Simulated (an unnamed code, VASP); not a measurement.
# SiO2 (amorphous SiO2.00) in two plane-wave programs

Aim: how closely do two programs agree when they are given the same cell, functional and k mesh? Of the first pair: The structure shown is the start of the unnamed-code relaxation below; VASP solves that cell, so the two are compared at the walk's first step.

Program: the unnamed code. Level of theory: plane waves, with VASP 6.6.1 beside it; PBE. Results are calculated unless marked as measured.

## Step 1: The starting structure

The cell holds 87 atoms: 29 Si and 58 O. Cell: a = 10.923 Å, b = 10.923 Å, c = 10.923 Å, α = 90.0°, β = 90.0°, γ = 90.0°. 87 atoms (29 Si, 58 O) packed at random and pushed apart as soft spheres at 2.22 g/cm^3; MD (Langevin at fixed volume unless said) with the MACE-MP-0b2 small potential (Batatia et al., arXiv:2401.00096), steps of 1.5 fs: 0.525 ps at 3200 K, 3200 to 1920 K in 0.525 ps, 1920 to 300 K in 1.5 ps; then atoms relaxed.

## Step 2: unnamed code: relaxation, PBE

The unnamed code runs on its default PAW (the set named soft_2) files.

The two programs are compared at the cell with which this relaxation starts, whose forces are those of its first step.

Contents of input.yaml:

```yaml
crystal:
  lattice:
    - [10.92317, 0.0, 0.0]
    - [0.0, 10.92317, 0.0]
    - [0.0, 0.0, 10.92317]
  atoms:
    - { symbol: Si, position: [0.14611, 0.3325, 0.43534] }
    - { symbol: Si, position: [0.33345, 0.97775, 0.39459] }
    - { symbol: Si, position: [0.34847, 0.81612, 0.16778] }
    - { symbol: Si, position: [0.02524, 0.52705, 0.85009] }
    - { symbol: Si, position: [0.92476, 0.73669, 0.49039] }
    - { symbol: Si, position: [0.54527, 0.46214, 0.08601] }
    - { symbol: Si, position: [0.57076, 0.11511, 0.77993] }
    - { symbol: Si, position: [0.74029, 0.20757, 0.58502] }
    - { symbol: Si, position: [0.46395, 0.69177, 0.96635] }
    - { symbol: Si, position: [0.95583, 0.04103, 0.14271] }
    - { symbol: Si, position: [0.01328, 0.56264, 0.30774] }
    - { symbol: Si, position: [0.89404, 0.71012, 0.98475] }
    - { symbol: Si, position: [0.13308, 0.68166, 0.65868] }
    - { symbol: Si, position: [0.06327, 0.97527, 0.47442] }
    - { symbol: Si, position: [0.99386, 0.29789, 0.67216] }
    - { symbol: Si, position: [0.57257, 0.20335, 0.98133] }
    - { symbol: Si, position: [0.35559, 0.54041, 0.24004] }
    - { symbol: Si, position: [0.69621, 0.85318, 0.39199] }
    - { symbol: Si, position: [0.07123, 0.79544, 0.16517] }
    - { symbol: Si, position: [0.10631, 0.45163, 0.10562] }
    - { symbol: Si, position: [0.17908, 0.1978, 0.18237] }
    - { symbol: Si, position: [0.39532, 0.69765, 0.68754] }
    - { symbol: Si, position: [0.29861, 0.51295, 0.52324] }
    - { symbol: Si, position: [0.02929, 0.04291, 0.73935] }
    - { symbol: Si, position: [0.5018, 0.91978, 0.5859] }
    - { symbol: Si, position: [0.90513, 0.95975, 0.89022] }
    - { symbol: Si, position: [0.8347, 0.09068, 0.36079] }
    - { symbol: Si, position: [0.66982, 0.69221, 0.14843] }
    - { symbol: Si, position: [0.42519, 0.08152, 0.17303] }
    - { symbol: O, position: [0.74638, 0.1881, 0.44022] }
    - { symbol: O, position: [0.60112, 0.93173, 0.47647] }
    - { symbol: O, position: [0.58912, 0.74653, 0.03421] }
    - { symbol: O, position: [0.41117, 0.08584, 0.3226] }
    - { symbol: O, position: [0.01231, 0.84315, 0.43277] }
    - { symbol: O, position: [0.0015, 0.4253, 0.74354] }
    - { symbol: O, position: [0.37756, 0.98514, 0.53858] }
    - { symbol: O, position: [0.46131, 0.70616, 0.81827] }
    - { symbol: O, position: [0.03357, 0.73473, 0.03251] }
    - { symbol: O, position: [0.08103, 0.68923, 0.26965] }
    - { symbol: O, position: [0.48756, 0.77356, 0.59945] }
    - { symbol: O, position: [0.84363, 0.27765, 0.65667] }
    - { symbol: O, position: [0.09229, 0.98387, 0.62034] }
    - { symbol: O, position: [0.94911, 0.07113, 0.45417] }
    - { symbol: O, position: [0.87522, 0.02621, 0.75409] }
    - { symbol: O, position: [0.88373, 0.04273, 0.01218] }
    - { symbol: O, position: [0.09721, 0.08108, 0.1447] }
    - { symbol: O, position: [0.16911, 0.5857, 0.54985] }
    - { symbol: O, position: [0.88123, 0.14095, 0.22985] }
    - { symbol: O, position: [0.84566, 0.82498, 0.90023] }
    - { symbol: O, position: [0.11073, 0.3056, 0.11114] }
    - { symbol: O, position: [0.10303, 0.4722, 0.96078] }
    - { symbol: O, position: [0.17853, 0.23459, 0.3289] }
    - { symbol: O, position: [0.25854, 0.76413, 0.6751] }
    - { symbol: O, position: [0.04325, 0.28777, 0.53354] }
    - { symbol: O, position: [0.11775, 0.62694, 0.79406] }
    - { symbol: O, position: [0.05716, 0.18927, 0.75174] }
    - { symbol: O, position: [0.05692, 0.96243, 0.86264] }
    - { symbol: O, position: [0.89618, 0.58688, 0.89862] }
    - { symbol: O, position: [0.61531, 0.19811, 0.65764] }
    - { symbol: O, position: [0.42742, 0.94193, 0.12642] }
    - { symbol: O, position: [0.31411, 0.17156, 0.1263] }
    - { symbol: O, position: [0.2663, 0.36616, 0.51982] }
    - { symbol: O, position: [0.76406, 0.96729, 0.32482] }
    - { symbol: O, position: [0.54963, 0.13985, 0.11295] }
    - { symbol: O, position: [0.47267, 0.54187, 0.98296] }
    - { symbol: O, position: [0.6743, 0.1278, 0.8915] }
    - { symbol: O, position: [0.18556, 0.00666, 0.40017] }
    - { symbol: O, position: [0.65001, 0.54374, 0.15514] }
    - { symbol: O, position: [0.99082, 0.72125, 0.62464] }
    - { symbol: O, position: [0.35837, 0.84928, 0.32689] }
    - { symbol: O, position: [0.54119, 0.98373, 0.71785] }
    - { symbol: O, position: [0.20254, 0.85616, 0.16013] }
    - { symbol: O, position: [0.97968, 0.49973, 0.17478] }
    - { symbol: O, position: [0.38946, 0.55599, 0.63402] }
    - { symbol: O, position: [0.22665, 0.51193, 0.16928] }
    - { symbol: O, position: [0.44757, 0.42898, 0.19529] }
    - { symbol: O, position: [0.34653, 0.76337, 0.01725] }
    - { symbol: O, position: [0.96436, 0.89957, 0.19215] }
    - { symbol: O, position: [0.81261, 0.70572, 0.10822] }
    - { symbol: O, position: [0.35047, 0.54146, 0.38838] }
    - { symbol: O, position: [0.60382, 0.34512, 0.01299] }
    - { symbol: O, position: [0.09074, 0.45372, 0.37191] }
    - { symbol: O, position: [0.6531, 0.7606, 0.28261] }
    - { symbol: O, position: [0.78446, 0.78667, 0.49424] }
    - { symbol: O, position: [0.40646, 0.6743, 0.20582] }
    - { symbol: O, position: [0.46667, 0.1841, 0.86665] }
    - { symbol: O, position: [0.91444, 0.60971, 0.41004] }
kpoints:
  mp_grid: { grid: [1, 1, 1] }
hamiltonian:
  xc: pbe
scf:
  occupations: { method: fermi_dirac, width: 0.025 }
output:
  forces: true
relax:
  f_tol: 0.04
  max_steps: 250
  cell: {}
```

Launch:

```console
$ dft run input.yaml --threads 4 --pin off --max-ram 8192MiB --backend cpu --events-out ev --progress --plain --runs-dir out
```

Numbers of over 12 decimals in the logs are rounded to 6 here.

Output:

```text
Engine: dft, aarch64-unknown-linux-gnu
Pseudopotentials: kind: paw
Pseudopotential: Si, paw, valence charge 4, recommended cutoff 420 eV (normal), Si.paw
Pseudopotential: O, paw, valence charge 6, recommended cutoff 420 eV (normal), O.paw
Functional definition: PBE
  parameter kappa = 0.804
  parameter beta = 0.066725
  exchange = pbe_x(kappa = kappa, mu = beta*pi^2/3)
  correlation = pbe_c(beta = beta)
Crystal: 87 atoms, lattice volume = 1303.305 Å³
Basis set: ecut = 420 eV, 25533 PW (Γ), exchange–correlation on 150×150×150 points (8 copies of the dense FFT grid, shifted against one another)
Bands: 319, of which v1, the nominal top of the filled ones, is band 232 counted from 1 (231 counted from 0)
Symmetry: 1 space group operations
Space group: P1 (ITA 1), of the structure as read, at distance tolerance 1.1e-4 Å
k-points: 1
Non-local potential: Si, projectors of the file, l = 0: 2, l = 1: 2, l = 2: 2
Non-local potential: O, projectors of the file, l = 0: 2, l = 1: 2, l = 2: 1
PAW form: soft (Blöchl's): semilocal exchange-correlation on the pseudo side does not see the compensation charge
PAW one-centre angular grid: Si, 110 points (default); XC on 64 Gauss nodes
PAW one-centre angular grid: O, 110 points (default); XC on 64 Gauss nodes
Initial density: superposition of atomic densities (neutral atoms: chi_scale 0, normalization atom), corrected by the library's trained network
Initial wavefunctions: pseudopotential atomic-orbital guess
Functional: x = pbe(κ = 0.804, μ = 0.219515), c = pbe(β = 0.066725)
SCF iter   1: F=—  HF=-51433.159385 eV  |F-HF|=—  |Δ(HF+E_count)|=         —  Δρ=3.01e-3  dr2=2.84e-1  ethr=1.77e-3  ⟨swp⟩=7.0  Hψ=1601  notcnv=0  defer=51
preconditioner: auto → Resta (q_TF=auto, 2.297 Å⁻¹)  ε∞=2.9  [insulator: Δε(μ)=2.670 eV  Ē_g=16.182 eV  σ=0.025 eV  W_gap=1.00  n_scr=250 (ndim 8)  ℏωp=22.2 eV  f_vac=0.260  D(μ)=0.00/eV (n_scr^D=0)  ε∞_Penn≈2.9  vacuum switching on, ρ_ref=1.9e-2 e/Å³]
SCF iter   2: F=—  HF=-51433.088237 eV  |F-HF|=—  |Δ(HF+E_count)|=   7.11e-2  Δρ=1.54e-3  dr2=6.29e-2  ethr=6.12e-5  ⟨swp⟩=3.0  Hψ=496  notcnv=0  defer=83
SCF iter   3: F=—  HF=-51433.073400 eV  |F-HF|=—  |Δ(HF+E_count)|=   1.48e-2  Δρ=8.91e-4  dr2=1.10e-2  ethr=1.35e-5  ⟨swp⟩=3.0  Hψ=473  notcnv=0  defer=83
SCF iter   4: F=—  HF=-51433.071118 eV  |F-HF|=—  |Δ(HF+E_count)|=   2.28e-3  Δρ=3.10e-4  dr2=1.05e-3  ethr=2.38e-6  ⟨swp⟩=2.0  Hψ=471  notcnv=0  defer=83
SCF iter   5: F=—  HF=-51433.071288 eV  |F-HF|=—  |Δ(HF+E_count)|=   1.70e-4  Δρ=1.58e-4  dr2=2.42e-4  ethr=2.25e-7  ⟨swp⟩=2.0  Hψ=467  notcnv=0  defer=83
SCF iter   6: F=—  HF=-51433.071251 eV  |F-HF|=—  |Δ(HF+E_count)|=   3.71e-5  Δρ=2.96e-5  dr2=7.60e-6  ethr=5.22e-8  ⟨swp⟩=2.0  Hψ=467  notcnv=0  defer=83
SCF iter   7: F=—  HF=-51433.070057 eV  |F-HF|=—  |Δ(HF+E_count)|=   1.19e-3  Δρ=1.27e-5  dr2=1.47e-6  ethr=1.64e-9  ⟨swp⟩=2.0  Hψ=551  notcnv=0  defer=83
SCF iter   8: F=—  HF=-51433.070058 eV  |F-HF|=—  |Δ(HF+E_count)|=   1.99e-7  Δρ=4.76e-6  dr2=2.07e-7  ethr=3.16e-10  ⟨swp⟩=2.0  Hψ=461  notcnv=0  defer=83
SCF iter   9: F=-51433.070058 eV  HF=-51433.070058 eV  |F-HF|=2.19e-9  |Δ(HF+E_count)|=   4.15e-8  Δρ=1.25e-6  dr2=1.55e-8  ethr=2.16e-11  ⟨swp⟩=4.0  Hψ=965  notcnv=0
SCF 1 converged in 9 iterations: F = -51433.070058 eV  dr2 = 1.55e-8
  greatest PAW one-centre occupation: 0.870 electrons in one spin orbital (limit 2), on the O atom at site 56 (counted from 0), in its partial waves of l = 0
relax step   1: F+E_penalty+E_count = -51433.07005769 eV  Δ(F+E_penalty+E_count) = +0.000e0 eV  max|allowed force component| = 5.433e-1 eV/Å  Δτ_max = 0.0000 Å  P = +2.771 GPa  Ω = 1303.305 Å³  (9 SCF iters, dr2 threshold 1.00e-7 eV, accepted)
Crystal: 87 atoms, lattice volume = 1347.361 Å³
Basis set: ecut = 420 eV, 26349 PW (Γ), exchange–correlation on 150×150×150 points (8 copies of the dense FFT grid, shifted against one another)
Initial density: handed on by an earlier stage of this run
Initial wavefunctions: those handed on with the density
iter 1 solved again at ethr=1.81e-4 eV; its pass at ethr=3.10e-3 eV (dr2=8.38e-1 eV) is discarded
SCF iter   1: F=—  HF=-51434.507168 eV  |F-HF|=—  |Δ(HF+E_count)|=         —  Δρ=1.02e-2  dr2=8.51e-1  ethr=1.81e-4  ⟨swp⟩=9.0  Hψ=1576  notcnv=0  defer=1
preconditioner: auto → Resta (q_TF=auto, 2.284 Å⁻¹)  ε∞=2.8  [insulator: Δε(μ)=1.792 eV  Ē_g=16.040 eV  σ=0.025 eV  W_gap=1.00  n_scr=254 (ndim 8)  ℏωp=21.8 eV  f_vac=0.279  D(μ)=0.00/eV (n_scr^D=0)  ε∞_Penn≈2.8  vacuum switching on, ρ_ref=1.9e-2 e/Å³]
SCF iter   2: F=—  HF=-51434.369131 eV  |F-HF|=—  |Δ(HF+E_count)|=   1.38e-1  Δρ=5.31e-3  dr2=1.94e-1  ethr=1.81e-4  ⟨swp⟩=4.0  Hψ=546  notcnv=0  defer=83
SCF iter   3: F=—  HF=-51434.359893 eV  |F-HF|=—  |Δ(HF+E_count)|=   9.24e-3  Δρ=1.76e-3  dr2=3.08e-2  ethr=4.18e-5  ⟨swp⟩=3.0  Hψ=415  notcnv=0  defer=83
[...]
atom  70  O      0.00247424     0.02731924     0.01437140
  atom  71  O      0.00604326     0.00696787     0.00407138
  atom  72  O      0.00176285    -0.00175580    -0.00939035
  atom  73  O      0.00017161    -0.00078905     0.00301379
  atom  74  O      0.00108729    -0.00129444     0.00356327
  atom  75  O     -0.00711053    -0.00217506     0.00027536
  atom  76  O      0.01334356    -0.00084173    -0.01053667
  atom  77  O     -0.00073578    -0.01269635     0.01223915
  atom  78  O      0.00262830    -0.00106164    -0.00375976
  atom  79  O     -0.00007894    -0.00333098     0.00101849
  atom  80  O      0.00581255     0.00837504    -0.01356402
  atom  81  O     -0.00337078    -0.00187147    -0.00534177
  atom  82  O     -0.00048707    -0.00065818     0.00236050
  atom  83  O      0.00177787    -0.00251668     0.00143028
  atom  84  O      0.00221431    -0.00348166     0.00010689
  atom  85  O      0.00124958    -0.00546313    -0.02255797
  atom  86  O     -0.01733033     0.01396111    -0.00588124
  atom  87  O      0.00055720     0.00248767     0.00078949
  max |Σ_I F_I| component: 2.56e-5 eV/Å
--- Stress (GPa, compression-positive) ---
        0.007441      -0.007894       0.001708
       -0.007892      -0.002903       0.006478
        0.001708       0.006478      -0.025767
  P = ⅓ Tr σ = -0.0071 GPa (-0.071 kbar)
--- Relaxed structure (19 steps of the walk, 17 accepted, 3 SCFs on fresh bases) ---
  F+E_penalty+E_count = -51436.65494614 eV   max|allowed force component| = 2.732e-2 eV/Å   (the final SCF, on the basis selected at the relaxed cell)
  cell:  # Å, volume = 1440.0484 Å³
    - [11.607371, 0.243379, -0.345170]
    - [0.243379, 11.528888, -0.456706]
    - [-0.345170, -0.456706, 10.793639]
  atoms:
    - { symbol: Si, position: [0.145514, 0.352073, 0.435378] }
    - { symbol: Si, position: [0.338191, 0.984776, 0.388466] }
    - { symbol: Si, position: [0.332632, 0.818382, 0.154522] }
    - { symbol: Si, position: [0.025410, 0.533865, 0.834399] }
    - { symbol: Si, position: [0.953248, 0.747336, 0.503550] }
    - { symbol: Si, position: [0.540939, 0.467626, 0.079474] }
    - { symbol: Si, position: [0.582360, 0.103206, 0.792490] }
    - { symbol: Si, position: [0.788110, 0.151351, 0.646666] }
    - { symbol: Si, position: [0.464613, 0.686758, 0.966833] }
    - { symbol: Si, position: [0.938282, 0.039675, 0.159215] }
    - { symbol: Si, position: [0.031281, 0.577651, 0.303591] }
    - { symbol: Si, position: [0.889908, 0.724563, 0.959792] }
    - { symbol: Si, position: [0.148651, 0.682079, 0.674839] }
    - { symbol: Si, position: [0.082157, 0.971369, 0.480959] }
    - { symbol: Si, position: [0.996492, 0.304970, 0.658932] }
    - { symbol: Si, position: [0.540582, 0.199548, 0.989703] }
    - { symbol: Si, position: [0.341416, 0.548120, 0.227965] }
    - { symbol: Si, position: [0.720203, 0.822754, 0.403372] }
    - { symbol: Si, position: [0.069811, 0.797364, 0.162899] }
    - { symbol: Si, position: [0.098850, 0.449143, 0.096557] }
    - { symbol: Si, position: [0.149369, 0.206725, 0.181563] }
    - { symbol: Si, position: [0.397654, 0.706460, 0.694046] }
    - { symbol: Si, position: [0.296899, 0.527690, 0.515092] }
    - { symbol: Si, position: [0.036523, 0.067394, 0.741519] }
    - { symbol: Si, position: [0.513140, 0.909459, 0.579440] }
    - { symbol: Si, position: [0.909084, 0.974261, 0.888145] }
    - { symbol: Si, position: [0.839151, 0.049299, 0.386441] }
    - { symbol: Si, position: [0.680943, 0.678597, 0.135107] }
    - { symbol: Si, position: [0.379522, 0.080605, 0.159051] }
    - { symbol: O, position: [0.763187, 0.103536, 0.502695] }
    - { symbol: O, position: [0.610686, 0.874482, 0.479028] }
    - { symbol: O, position: [0.573770, 0.740008, 0.057248] }
    - { symbol: O, position: [0.378475, 0.092246, 0.312384] }
    - { symbol: O, position: [0.032440, 0.842693, 0.447544] }
    - { symbol: O, position: [-0.00688006, 0.434035, 0.724406] }
    - { symbol: O, position: [0.412716, 0.995331, 0.522653] }
    - { symbol: O, position: [0.479226, 0.703612, 0.819980] }
    - { symbol: O, position: [0.016903, 0.738953, 0.029109] }
    - { symbol: O, position: [0.088574, 0.695839, 0.261555] }
    - { symbol: O, position: [0.460239, 0.788333, 0.606721] }
    - { symbol: O, position: [0.862267, 0.265571, 0.646070] }
    - { symbol: O, position: [0.100787, 0.993188, 0.633616] }
    - { symbol: O, position: [0.972255, 0.058122, 0.446119] }
    - { symbol: O, position: [0.880097, 0.055637, 0.740233] }
    - { symbol: O, position: [0.877314, 0.043887, 0.016728] }
    - { symbol: O, position: [0.056027, 0.106573, 0.170718] }
    - { symbol: O, position: [0.179358, 0.608173, 0.545080] }
    - { symbol: O, position: [0.844687, 0.105718, 0.252803] }
    - { symbol: O, position: [0.863013, 0.843883, 0.878521] }
    - { symbol: O, position: [0.092098, 0.310507, 0.103940] }
    - { symbol: O, position: [0.078297, 0.468860, 0.951462] }
    - { symbol: O, position: [0.174340, 0.250141, 0.328460] }
    - { symbol: O, position: [0.263265, 0.758468, 0.712869] }
[...]
- { symbol: O, position: [0.335915, 0.541230, 0.377622] }
    - { symbol: O, position: [0.576481, 0.334342, 0.024871] }
    - { symbol: O, position: [0.095509, 0.465664, 0.366658] }
    - { symbol: O, position: [0.693333, 0.728577, 0.283492] }
    - { symbol: O, position: [0.816411, 0.783902, 0.513447] }
    - { symbol: O, position: [0.360964, 0.678534, 0.200645] }
    - { symbol: O, position: [0.471188, 0.183798, 0.845859] }
    - { symbol: O, position: [0.944667, 0.629234, 0.409286] }
```

Wall time 3.8 min (4 threads of Arm Neoverse V2, shared host); peak memory 1.5 GiB.

Reading the cycles: dr2 is the Hartree energy of the density residual (eV), the measure of convergence; HF is the Harris–Foulkes estimate of the energy, which meets the free energy F at convergence.

[end of part 1 of 2]

[Lines on the potential files, build, host, timing and source positions are cut from VASP's logs without a mark.]

[Logs are printed without paths, hosts, clocks, repeated set-up lines and the standing remarks that a program may print on its own settings, such as how far it seeks lower states.]

[Hosts, paths, dates, database ids (printed as entryN), source tags and the programs' standing remarks are cut or masked in the printed files.]

[VASP runs that did not converge can be left out without a line of their own.]
